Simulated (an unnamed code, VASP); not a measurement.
## B27P26H (H_P) in two plane-wave programs

One calculation is typed for both programs; each brings its own data sets. How far apart do they land? Of the first pair: The structure shown is the start of the unnamed-code relaxation below; VASP solves that cell, so the two are compared at the walk's first step.

Calculated with the unnamed code; plane waves, with VASP 6.6.1 beside it; r2SCAN.

### 1. The starting structure

The cell holds 54 atoms: 27 B, 26 P and 1 H. Cell: a = 9.623 Å, b = 9.623 Å, c = 9.623 Å, α = 60.0°, β = 60.0°, γ = 60.0°. It derives from BP (BP (F-43m)). Nearest the centre at fractional (0.250, 0.583, 0.583): H54 at 0.05 Å, B15 at 1.92 Å, B18 at 1.97 Å, B17 at 2.00 Å, B9 at 2.00 Å, P49 at 3.17 Å, P40 at 3.19 Å, P37 at 3.20 Å. The cell carries charge +2.

Structure file:

```
B P H
1.0
     0.00000    6.80480    6.80480
     6.80480    0.00000    6.80480
     6.80480    6.80480    0.00000
B P H
27 26 1
Direct
  0.99877 0.00053 0.00544
  0.00607 0.99829 0.33269
  0.00097 0.00544 0.66226
  0.00380 0.33187 0.99467
  0.00048 0.33916 0.33027
  0.99489 0.33556 0.67117
  0.99945 0.66961 0.00339
  0.99703 0.67280 0.33063
  0.99580 0.67161 0.66388
  0.33939 0.99828 0.99942
  0.33784 0.99447 0.33497
  0.32721 0.00340 0.66883
  0.32893 0.33269 0.99926
  0.33900 0.33155 0.33374
  0.33030 0.33900 0.66750
  0.33809 0.66151 0.99866
  0.33833 0.66866 0.32925
  0.33619 0.66083 0.67007
  0.66141 0.00380 0.00305
  0.67212 0.99562 0.33430
  0.66761 0.99492 0.66566
  0.66315 0.32974 0.00487
  0.66078 0.33662 0.33624
  0.67078 0.33652 0.66333
  0.66995 0.66584 0.99433
  0.66688 0.66261 0.33137
  0.66819 0.66879 0.66934
  0.25307 0.25219 0.24377
  0.24940 0.24687 0.58949
  0.24657 0.24633 0.91889
  0.24471 0.58185 0.25272
  0.25408 0.58012 0.91989
  0.25524 0.91491 0.24531
  0.24972 0.91885 0.58725
  0.24884 0.92018 0.91116
  0.58329 0.25467 0.24441
  0.58013 0.24951 0.58946
  0.57837 0.24806 0.92105
  0.58196 0.58939 0.24914
  0.58312 0.57743 0.58680
  0.58196 0.58439 0.92187
  0.58322 0.91147 0.25012
  0.58189 0.92284 0.57984
  0.58558 0.92150 0.91366
  0.91391 0.25580 0.24646
  0.91590 0.24702 0.58954
  0.91031 0.25207 0.91852
  0.91100 0.58764 0.25179
  0.91889 0.58327 0.58709
  0.91130 0.58741 0.91534
  0.91904 0.91066 0.25013
  0.91328 0.91441 0.58943
  0.91607 0.92017 0.91952
  0.25170 0.58819 0.57832
```

### 2. The unnamed code: relaxation, r2SCAN

The unnamed code runs on its default PAW (the set named soft_2) files.

The two programs are compared at the cell with which this relaxation starts, whose forces are those of its first step.

input.yaml

```yaml
crystal:
  lattice:
    - [0.0, 2.26826757, 2.26826757]
    - [2.26826757, 0.0, 2.26826757]
    - [2.26826757, 2.26826757, 0.0]
  atoms:
    - { symbol: B, position: [0.0, 0.0, 0.0] }
    - { symbol: P, position: [0.75, 0.75, 0.75] }
  supercell: [3, 3, 3]
  defects: [{ substitution: { at: 9, symbol: H } }]
total_charge: 2
basis:
  ecutwfc: 500
  xc_grid: 2
hamiltonian:
  xc: r2scan
kpoints:
  mp_grid: { grid: [2, 2, 2], shift: [0.5, 0.5, 0.5] }
magnetization:
  spin_polarized: true
  initial_magnetization: 2
  spin_locking: { lock_magnetization: hard }
scf:
  occupations: { method: fixed }
  max_iter: 100
output:
  forces: true
  charged_corrections: { epsilon: 9.31, static_epsilon: 9.42 }
relax:
  f_tol: 0.02
  max_steps: 80
  random_displacement: { amplitude: 0.05, seed: 3563 }
checkpoint:
  write: "../qp2_M2.relax.run"
  compress: false
  write_wavefunctions: true
  write_every: 100000
```

On the command line:

```console
$ dft run input.yaml --threads 4 --pin off --max-ram 7536MiB --backend cpu --events-out ev --progress --plain --runs-dir out
```

Numbers of over 12 decimals in the logs are rounded to 6 here.

The log of the run:

```text
Warning: This run holds its total moment fixed (magnetization.spin_locking.lock_magnetization: hard) and mixes its density by anderson or broyden (scf.mixing.algorithm, typed or taken by auto). Slabs with a fixed moment have converged under broyden above another state at the same moment, at the default mixing steps and at smaller ones, and under scf.lower_state_search: standard, light or off a state that such a mixer [...]
Engine: dft, aarch64-unknown-linux-gnu
Pseudopotentials: kind: paw
Pseudopotential: B, paw, valence charge 3, recommended cutoff 500 eV (meta_gga), B.paw
Pseudopotential: P, paw, valence charge 5, recommended cutoff 500 eV (meta_gga), P.paw
Pseudopotential: H, paw, valence charge 1, recommended cutoff 500 eV (meta_gga), H.paw
Functional definition: r2SCAN
  parameter k0 = 0.174
  parameter k1 = 0.065
  parameter a1 = 4.9479
  exchange = r2scan_x(k0 = k0, k1 = k1, a1 = a1)
  correlation = r2scan_c
Crystal: 54 atoms, lattice volume = 630.197 Å³
Basis set: ecut = 500 eV, 16049 PW (Γ), exchange–correlation on 144×144×144 points (8 copies of the dense FFT grid, shifted against one another)
Bands: 160, of which v1, the nominal top of the filled ones, is band 105 counted from 1 (104 counted from 0)
Symmetry: 1 space group operations
k-points: 4 of 8 (time reversal used)
Non-local potential: B, projectors of the file, l = 0: 2, l = 1: 2, l = 2: 1
Non-local potential: P, projectors of the file, l = 0: 2, l = 1: 2, l = 2: 2
Non-local potential: H, projectors of the file, l = 0: 2, l = 1: 1
PAW form: soft (Blöchl's): semilocal exchange-correlation on the pseudo side does not see the compensation charge
PAW frozen core: B, regenerated for the run's functional (the file was generated under x = pbe(κ = 0.804, μ = 0.219515), c = pbe(β = 0.066725))
PAW frozen core: P, regenerated for the run's functional (the file was generated under x = pbe(κ = 0.804, μ = 0.219515), c = pbe(β = 0.066725))
PAW one-centre angular grid: B, 302 points (default); XC on 160 Gauss nodes
PAW one-centre angular grid: P, 302 points (default); XC on 160 Gauss nodes
PAW one-centre angular grid: H, 302 points (default); XC on 160 Gauss nodes
Starting moments: Σ|m| = 2 μB on 54 of 54 sites
Initial wavefunctions: pseudopotential atomic-orbital guess
Functional: x = r2scan, c = r2scan; τ floored in thin density (d = 2e-4 eV/Å³)
SCF iter   1: F=—  HF=-24026.939350 eV  |F-HF|=—  |Δ(HF+E_count)|=         —  Δρ=4.21e-2 (↑4.21e-2 ↓4.17e-2)  dr2=4.65e1  dr2_τ=1.24e0  dr2_m=4.09e-2  M=2.000 μB ∫|m|=2.000 μB  β_m=1.20  ethr=3.10e-3  ⟨swp⟩=5.0  Hψ=4523  notcnv=0  defer=404
preconditioner: auto → Resta (q_TF=auto, 2.272 Å⁻¹)  ε∞=4.5  [insulator: Δε(μ)=0.158 eV  Ē_g=11.535 eV  n_scr=136 (ndim 8)  ℏωp=21.4 eV  f_vac=0.000  ε∞_Penn≈4.5]
spin=Collinear: Resta preconditioning applied to the charge; magnetization (m = ρ↑ − ρ↓) channel mixes plain (no charge-response kernel on spin).
SCF iter   2: F=—  HF=-24020.412579 eV  |F-HF|=—  |Δ(HF+E_count)|=    6.53e0  Δρ=2.91e-2 (↑2.91e-2 ↓2.90e-2)  dr2=2.10e1  dr2_τ=3.77e-2  dr2_m=2.43e-3  M=2.000 μB ∫|m|=2.087 μB  β_m=1.20  ethr=3.10e-3  ⟨swp⟩=2.1  Hψ=2059  notcnv=0  defer=416  κ⁻¹=1.0e0(r=1)
SCF iter   3: F=—  HF=-24017.282527 eV  |F-HF|=—  |Δ(HF+E_count)|=    3.13e0  Δρ=9.98e-3 (↑9.81e-3 ↓9.98e-3)  dr2=2.26e0  dr2_τ=8.23e-3  dr2_m=1.08e-3  M=2.000 μB ∫|m|=2.275 μB  β_m=1.20  ethr=3.10e-3  ⟨swp⟩=3.0  Hψ=1765  notcnv=0  defer=424  κ⁻¹=5.3e-2(r=2)
SCF iter   4: F=—  HF=-24017.238778 eV  |F-HF|=—  |Δ(HF+E_count)|=   4.37e-2  Δρ=4.95e-3 (↑4.95e-3 ↓4.88e-3)  dr2=6.44e-1  dr2_τ=1.54e-3  dr2_m=1.26e-4  M=2.000 μB ∫|m|=2.251 μB  β_m=1.20  ethr=1.08e-3  ⟨swp⟩=2.5  Hψ=1461  notcnv=0  defer=424  κ⁻¹=8.0e-3(r=3)
SCF iter   5: F=—  HF=-24017.211948 eV  |F-HF|=—  |Δ(HF+E_count)|=   2.68e-2  Δρ=1.06e-3 (↑1.05e-3 ↓1.06e-3)  dr2=2.34e-2  dr2_τ=4.62e-4  dr2_m=2.61e-4  M=2.000 μB ∫|m|=2.199 μB  β_m=1.20  ethr=3.07e-4  ⟨swp⟩=2.6  Hψ=1740  notcnv=0  defer=424  κ⁻¹=1.6e-4(r=4)
SCF iter   6: F=—  HF=-24017.216417 eV  |F-HF|=—  |Δ(HF+E_count)|=   4.47e-3  Δρ=6.34e-4 (↑6.21e-4 ↓6.34e-4)  dr2=6.37e-3  dr2_τ=1.26e-4  dr2_m=4.73e-5  M=2.000 μB ∫|m|=2.222 μB  β_m=1.20  ethr=1.12e-5  ⟨swp⟩=3.1  Hψ=1548  notcnv=0  defer=424  κ⁻¹=9.8e-5(r=5)
SCF iter   7: F=—  HF=-24017.218924 eV  |F-HF|=—  |Δ(HF+E_count)|=   2.51e-3  Δρ=3.23e-4 (↑3.22e-4 ↓3.23e-4)  dr2=1.46e-3  dr2_τ=3.58e-5  dr2_m=8.49e-6  M=2.000 μB ∫|m|=2.226 μB  β_m=1.20  ethr=3.03e-6  ⟨swp⟩=2.6  Hψ=1994  notcnv=0  defer=424  κ⁻¹=2.3e-5(r=6)
[...]
k-point 2 ↑: bands = [... 101 lower, 7.3786, 7.5471, 7.8658, 8.1836, 8.5244, 9.9085, 10.1076, 10.7935, ... 51 higher]
  k-point 3 ↓: bands = [... 101 lower, 7.4976, 7.6145, 7.9256, 8.2145, 9.7461, 10.3182, 10.7535, 10.8737, ... 51 higher]
--- Relaxed structure (10 steps of the walk, 9 accepted, 0 SCFs on fresh bases) ---
  F+E_penalty+E_count = -24020.22080752 eV   max|allowed force component| = 1.630e-2 eV/Å
  atoms:
    - { symbol: B, position: [-0.00093918, 0.00172844, -0.000370888] }
    - { symbol: P, position: [0.249901, 0.251671, 0.250135] }
    - { symbol: B, position: [-0.00143111, 0.00170053, 0.332540] }
    - { symbol: P, position: [0.250080, 0.252101, 0.584006] }
    - { symbol: B, position: [-0.00135247, 0.00194805, 0.667375] }
    - { symbol: P, position: [0.250040, 0.252213, 0.915587] }
    - { symbol: B, position: [-0.000270197, 0.333730, -0.000371721] }
    - { symbol: P, position: [0.248121, 0.583016, 0.252187] }
    - { symbol: B, position: [-0.000932963, 0.334978, 0.333045] }
    - { symbol: H, position: [0.281413, 0.488003, 0.615232] }
    - { symbol: B, position: [-0.000146791, 0.333907, 0.666757] }
    - { symbol: P, position: [0.248075, 0.583001, 0.918092] }
    - { symbol: B, position: [-0.00150699, 0.669502, -0.00011388] }
    - { symbol: P, position: [0.248309, 0.920375, 0.250935] }
    - { symbol: B, position: [-0.00136126, 0.669506, 0.332622] }
    - { symbol: P, position: [0.248486, 0.920275, 0.582420] }
    - { symbol: B, position: [-0.036847, 0.680489, 0.678782] }
    - { symbol: P, position: [0.249300, 0.918671, 0.916772] }
    - { symbol: B, position: [0.332362, 0.00280214, -0.00150296] }
    - { symbol: P, position: [0.583308, 0.251414, 0.250217] }
    - { symbol: B, position: [0.333394, 0.00195008, 0.332627] }
    - { symbol: P, position: [0.581662, 0.252174, 0.583984] }
    - { symbol: B, position: [0.332545, 0.00326547, 0.666523] }
    - { symbol: P, position: [0.583039, 0.251467, 0.916973] }
    - { symbol: B, position: [0.332720, 0.333847, -0.000362345] }
    - { symbol: P, position: [0.584479, 0.583305, 0.251658] }
    - { symbol: B, position: [0.332781, 0.333899, 0.333828] }
    - { symbol: P, position: [0.584157, 0.582990, 0.582006] }
    - { symbol: B, position: [0.333020, 0.333005, 0.666960] }
    - { symbol: P, position: [0.583081, 0.584101, 0.917035] }
    - { symbol: B, position: [0.333245, 0.669070, -0.000951865] }
    - { symbol: P, position: [0.583299, 0.918603, 0.249885] }
    - { symbol: B, position: [0.344830, 0.680473, 0.297121] }
    - { symbol: P, position: [0.582820, 0.918669, 0.583240] }
    - { symbol: B, position: [0.344653, 0.680810, 0.678607] }
    - { symbol: P, position: [0.582737, 0.918772, 0.916697] }
    - { symbol: B, position: [0.665542, 0.00173507, -0.000454199] }
    - { symbol: P, position: [0.916359, 0.251790, 0.250275] }
    - { symbol: B, position: [0.665638, 0.00172266, 0.333050] }
    - { symbol: P, position: [0.916218, 0.251673, 0.583817] }
    - { symbol: B, position: [0.664539, 0.00278003, 0.666340] }
    - { symbol: P, position: [0.916279, 0.251427, 0.917236] }
    - { symbol: B, position: [0.665760, 0.334464, -0.00024307] }
    - { symbol: P, position: [0.916342, 0.584855, 0.250271] }
    - { symbol: B, position: [0.665671, 0.333709, 0.333703] }
    - { symbol: P, position: [0.918221, 0.583022, 0.582063] }
    - { symbol: B, position: [0.665660, 0.333832, 0.666707] }
    - { symbol: P, position: [0.917696, 0.583318, 0.918423] }
    - { symbol: B, position: [0.665114, 0.668823, -0.000911007] }
    - { symbol: P, position: [0.915978, 0.918765, 0.249919] }
    - { symbol: B, position: [0.665912, 0.669501, 0.332474] }
    - { symbol: P, position: [0.916970, 0.920384, 0.582255] }
    - { symbol: B, position: [0.665061, 0.669060, 0.667226] }
    - { symbol: P, position: [0.915939, 0.918610, 0.917237] }
```

Elapsed: 8.9 min, on 4 threads of Arm Neoverse V2, shared host; peak memory 3.5 GiB.

### 3. VASP: single point, r2SCAN, start cell, pair 1

The same cell, functional and mesh now go to VASP, with its own data sets.

Lines of VASP's logs that name or quote its potential files are left out.

INCAR

```
SYSTEM = B27P26H
PREC = Accurate
ENCUT = 460
EDIFF = 1E-06
NELM = 200
ISMEAR = 0
SIGMA = 0.01
LREAL = Auto
ALGO = Normal
METAGGA = R2SCAN
LASPH = .TRUE.
NELECT = 210
NBANDS = 142
ISPIN = 2
MAGMOM = 0.01 0.02 0.02 0.02 0.02 0.02 0.02 0.02 0.11 0.02 0.02 0.02 0.02 0.02 0.01 0.02 0.11 0.12 0.02 0.01 0.02 0.02 0.02 0.02 0.02 0.02 0.02 0.01 0.01 0.01 0 0 0 0.01 0.01 0.01 0.01 0.01 0 0 0.01 0.01 0.01 0.01 0.01 0.01 0.01 0.01 0 0 0.01 0 0.01 0.01
LORBIT = 11
LWAVE = .FALSE.
LCHARG = .FALSE.
ISIF = 2
ISYM = 0
NUPDOWN = 2
GGA_COMPAT = .FALSE.
LMIXTAU = .TRUE.
```

POSCAR

```
B27P26H
1.0
    0.0000000000      6.8048027042      6.8048027042
    6.8048027042      0.0000000000      6.8048027042
    6.8048027042      6.8048027042      0.0000000000
B P H
27 26 1
Direct
    0.9987745420      0.0005346224      0.0054426266
    0.0060711532      0.9982900312      0.3326850312
    0.0009747527      0.0054404222      0.6622625513
    0.0038031962      0.3318709003      0.9946674427
    0.0004789264      0.3391553143      0.3302651227
    0.9948882427      0.3355560182      0.6711726553
    0.9994507556      0.6696106703      0.0033935591
    0.9970320962      0.6728021662      0.3306270729
    0.9957989965      0.6716103609      0.6638843470
    0.3393852989      0.9982819487      0.9994171763
    0.3378394055      0.9944657470      0.3349717250
    0.3272119115      0.0033951756      0.6688279878
    0.3289254071      0.3326890725      0.9992563341
    0.3390049793      0.3315484810      0.3337439892
    0.3302970854      0.3390000563      0.6674961343
    0.3380871717      0.6615108028      0.9986638114
    0.3383284718      0.6686550217      0.3292498839
    0.3361899822      0.6608315767      0.6700724030
    0.6614094039      0.0038032697      0.0030537990
    0.6721157393      0.9956151558      0.3343016835
    0.6676145801      0.9949243936      0.6656637520
    0.6631491310      0.3297410810      0.0048656811
    0.6607767624      0.3366162987      0.3362373017
    0.6707802854      0.3365248927      0.6633301061
    0.6699466830      0.6658398776      0.9943270949
    0.6668816419      0.6626105408      0.3313736045
    0.6681928481      0.6687881630      0.6693432121
    0.2530692035      0.2521934984      0.2437693012
    0.2494000302      0.2468710811      0.5894923298
    0.2465691619      0.2463288905      0.9188903443
    0.2447106951      0.5818512560      0.2527181279
    0.2540755515      0.5801208605      0.9198879486
    0.2552436236      0.9149116838      0.2453121086
    0.2497157631      0.9188477274      0.5872507512
    0.2488392498      0.9201817117      0.9111585258
    0.5832920031      0.2546667516      0.2444076739
    0.5801279143      0.2495093648      0.5894617632
    0.5783704791      0.2480550978      0.9210475707
    0.5819636766      0.5893909308      0.2491444754
    0.5831230783      0.5774254847      0.5867969541
    0.5819552266      0.5843948271      0.9218704454
    0.5832177173      0.9114726421      0.2501150399
    0.5818909338      0.9228433612      0.5798367964
    0.5855785499      0.9214985022      0.9136565409
    0.9139119487      0.2557967623      0.2464576231
    0.9158990747      0.2470188443      0.5895370776
    0.9103133139      0.2520655741      0.9185232507
    0.9110035617      0.5876387125      0.2517881230
    0.9188890217      0.5832706211      0.5870864555
    0.9113015130      0.5874111526      0.9153420416
    0.9190441328      0.9106584378      0.2501349523
    0.9132793073      0.9144090976      0.5894334743
    0.9160722612      0.9201667223      0.9195245288
    0.2516998030      0.5881900878      0.5783205878
```

KPOINTS

```
Points of the shifted mesh
8
Reciprocal
 0.2500000000  0.2500000000  0.2500000000 1
 0.2500000000  0.2500000000  0.7500000000 1
 0.2500000000  0.7500000000  0.2500000000 1
 0.2500000000  0.7500000000  0.7500000000 1
 0.7500000000  0.2500000000  0.2500000000 1
 0.7500000000  0.2500000000  0.7500000000 1
 0.7500000000  0.7500000000  0.2500000000 1
 0.7500000000  0.7500000000  0.7500000000 1
```

Potentials, in the order of the species: B, P and H (PBE family, release 64).

On the command line:

```console
$ export OMP_NUM_THREADS=3
$ mpirun -np 1 vasp_std
```

The log of the run:

```text
[banner, memory and clock lines left out]
running    1 mpi-ranks, on    1 nodes
[...]
Offloading initialized ...    1 GPUs detected
[...]
|                                                                             |
|               ----> ADVICE to this user running VASP <----                  |
|                                                                             |
|     You enforced a specific xc type in the INCAR file but a different       |
|     [... a line on the potential file left out ...]
|     I HOPE YOU KNOW WHAT YOU ARE DOING!                                     |
|                                                                             |

 LDA part: xc-table for (None), standard interpolation
 POSCAR, INCAR and KPOINTS ok, starting setup
[...]
entering main loop
       N       E                     dE             d eps       ncg     rms          rms(c)
DAV:   1     0.482817758429E+03    0.48282E+03   -0.88274E+04  4544   0.123E+03
DAV:   2    -0.451822156508E+03   -0.93464E+03   -0.88143E+03  5480   0.219E+02
DAV:   3    -0.513711984067E+03   -0.61890E+02   -0.60751E+02  5608   0.532E+01
DAV:   4    -0.515099948148E+03   -0.13880E+01   -0.13775E+01  5664   0.850E+00
DAV:   5    -0.515138251385E+03   -0.38303E-01   -0.38207E-01  5600   0.127E+00BRMIX: very serious problems
 the old and the new charge density differ
 old charge density:   212.00000 new  210.00000
    0.403E+01
DAV:   6    -0.469282400125E+03    0.45856E+02   -0.22402E+01  5208   0.106E+01    0.244E+01
DAV:   7    -0.468231701168E+03    0.10507E+01   -0.82576E+00  5576   0.588E+00    0.480E+00
DAV:   8    -0.468177955083E+03    0.53746E-01   -0.52682E-01  5416   0.192E+00    0.196E+00
DAV:   9    -0.468186978241E+03   -0.90232E-02   -0.53910E-02  5664   0.582E-01    0.104E+00
[...]
DAV:  15    -0.468191254004E+03   -0.12916E-05   -0.35745E-06  4616   0.558E-03    0.122E-02
DAV:  16    -0.468191252673E+03    0.13307E-05   -0.14947E-06  3488   0.347E-03    0.671E-03
DAV:  17    -0.468191252916E+03   -0.24290E-06   -0.91264E-07  3024   0.238E-03
   1 F= -.46819125E+03 E0= -.46819064E+03  d E =-.122598E-02  mag=     2.0000
```

Parts of OUTCAR (step 3):

```text
  FREE ENERGIE OF THE ION-ELECTRON SYSTEM (eV)
  ---------------------------------------------------
  free  energy   TOTEN  =      -468.1912529162 eV

  energy  without entropy=     -468.1900269361  energy(sigma->0) =     -468.19063993

 magnetization (x)
# of ion       s       p       d       tot
------------------------------------------
    1        0.001   0.015   0.000   0.015
    2        0.002   0.023   0.000   0.025
    3        0.001   0.017   0.000   0.018
    4        0.002   0.019   0.000   0.021
    5        0.002   0.028   0.000   0.030
    6        0.001   0.014   0.000   0.015
    7        0.002   0.020   0.000   0.021
    8        0.001   0.016   0.000   0.017
    9        0.040   0.107   0.000   0.147
   10        0.006   0.005   0.000   0.010
   11        0.002   0.020   0.000   0.021
   12        0.005   0.007   0.000   0.013
   13        0.001   0.019   0.000   0.020
[...]
--------------------------------------------------
tot          0.193   0.936   0.000   1.129

[... 1 further part left out ...]
```

The run ends at a pressure of -6.68 GPa, with forces up to 2.5 eV/Å.

### 4. Comparison

Known differences besides the potentials themselves: VASP starts from the moments at which the unnamed code ended; VASP keeps PBE cores, the unnamed code makes them for the functional; fixed occupations in the unnamed code, narrow Gaussian smearing in VASP; the cutoff is 500 eV in the unnamed code and 460 eV in VASP (PREC = Accurate, projectors in real space). Total energies have different zeros and are not compared.

Forces on 10 of the 54 atoms, those with the largest forces and the largest differences (eV/Å; atoms numbered as in POSCAR):

| atom | unnamed code x, y, z | VASP x, y, z |
| --- | --- | --- |
| B13 | -0.241, 0.260, 0.254 | -0.178, 0.267, 0.175 |
| P28 | 0.739, 0.924, -0.824 | 0.687, 0.924, -0.732 |
| P29 | 0.714, -1.491, 1.182 | 0.680, -1.531, 1.212 |
| P32 | -0.491, -1.425, -1.046 | -0.532, -1.405, -0.974 |
| P34 | -1.592, -0.846, -0.880 | -1.607, -0.846, -0.849 |
| P36 | 0.477, 1.674, -0.767 | 0.454, 1.629, -0.691 |
| P38 | 0.184, -0.373, 0.875 | 0.131, -0.371, 0.962 |
| P50 | -0.953, 1.870, 1.272 | -0.967, 1.866, 1.268 |
| P51 | 1.708, 0.097, 1.229 | 1.693, 0.099, 1.275 |
| P52 | -0.819, -0.042, 2.048 | -0.829, -0.077, 2.034 |

The forces differ by 36 meV/Å r.m.s., which is 4.7 % of the r.m.s. force of 0.777 eV/Å (both taken over all components). Moments aren't recorded for both runs of this pair, so they may hold unlike magnetic states. The cell carries a charge of +2 e against a uniform background, so its pressure also hangs on how the neutralising background is counted, and in a defect's cell a gap may be the spacing between its levels.

### 5. The unnamed code: relaxation, r2SCAN

This run makes the geometry at which the two programs are then compared.

The structure compared here is the end of the unnamed-code relaxation.

This is the run of step 2 again, met here at its other cell.

(Continued in part 2 of 2.)

[Lines on the potential files, build, host, timing and source positions are cut from VASP's logs without a mark.]

[Logs are printed without paths, hosts, clocks, repeated set-up lines and the standing remarks that a program may print on its own settings, such as how far it seeks lower states.]

[Hosts, paths, dates, database ids (printed as entryN), source tags and the programs' standing remarks are cut or masked in the printed files.]

[VASP runs that did not converge can be left out without a line of their own.]
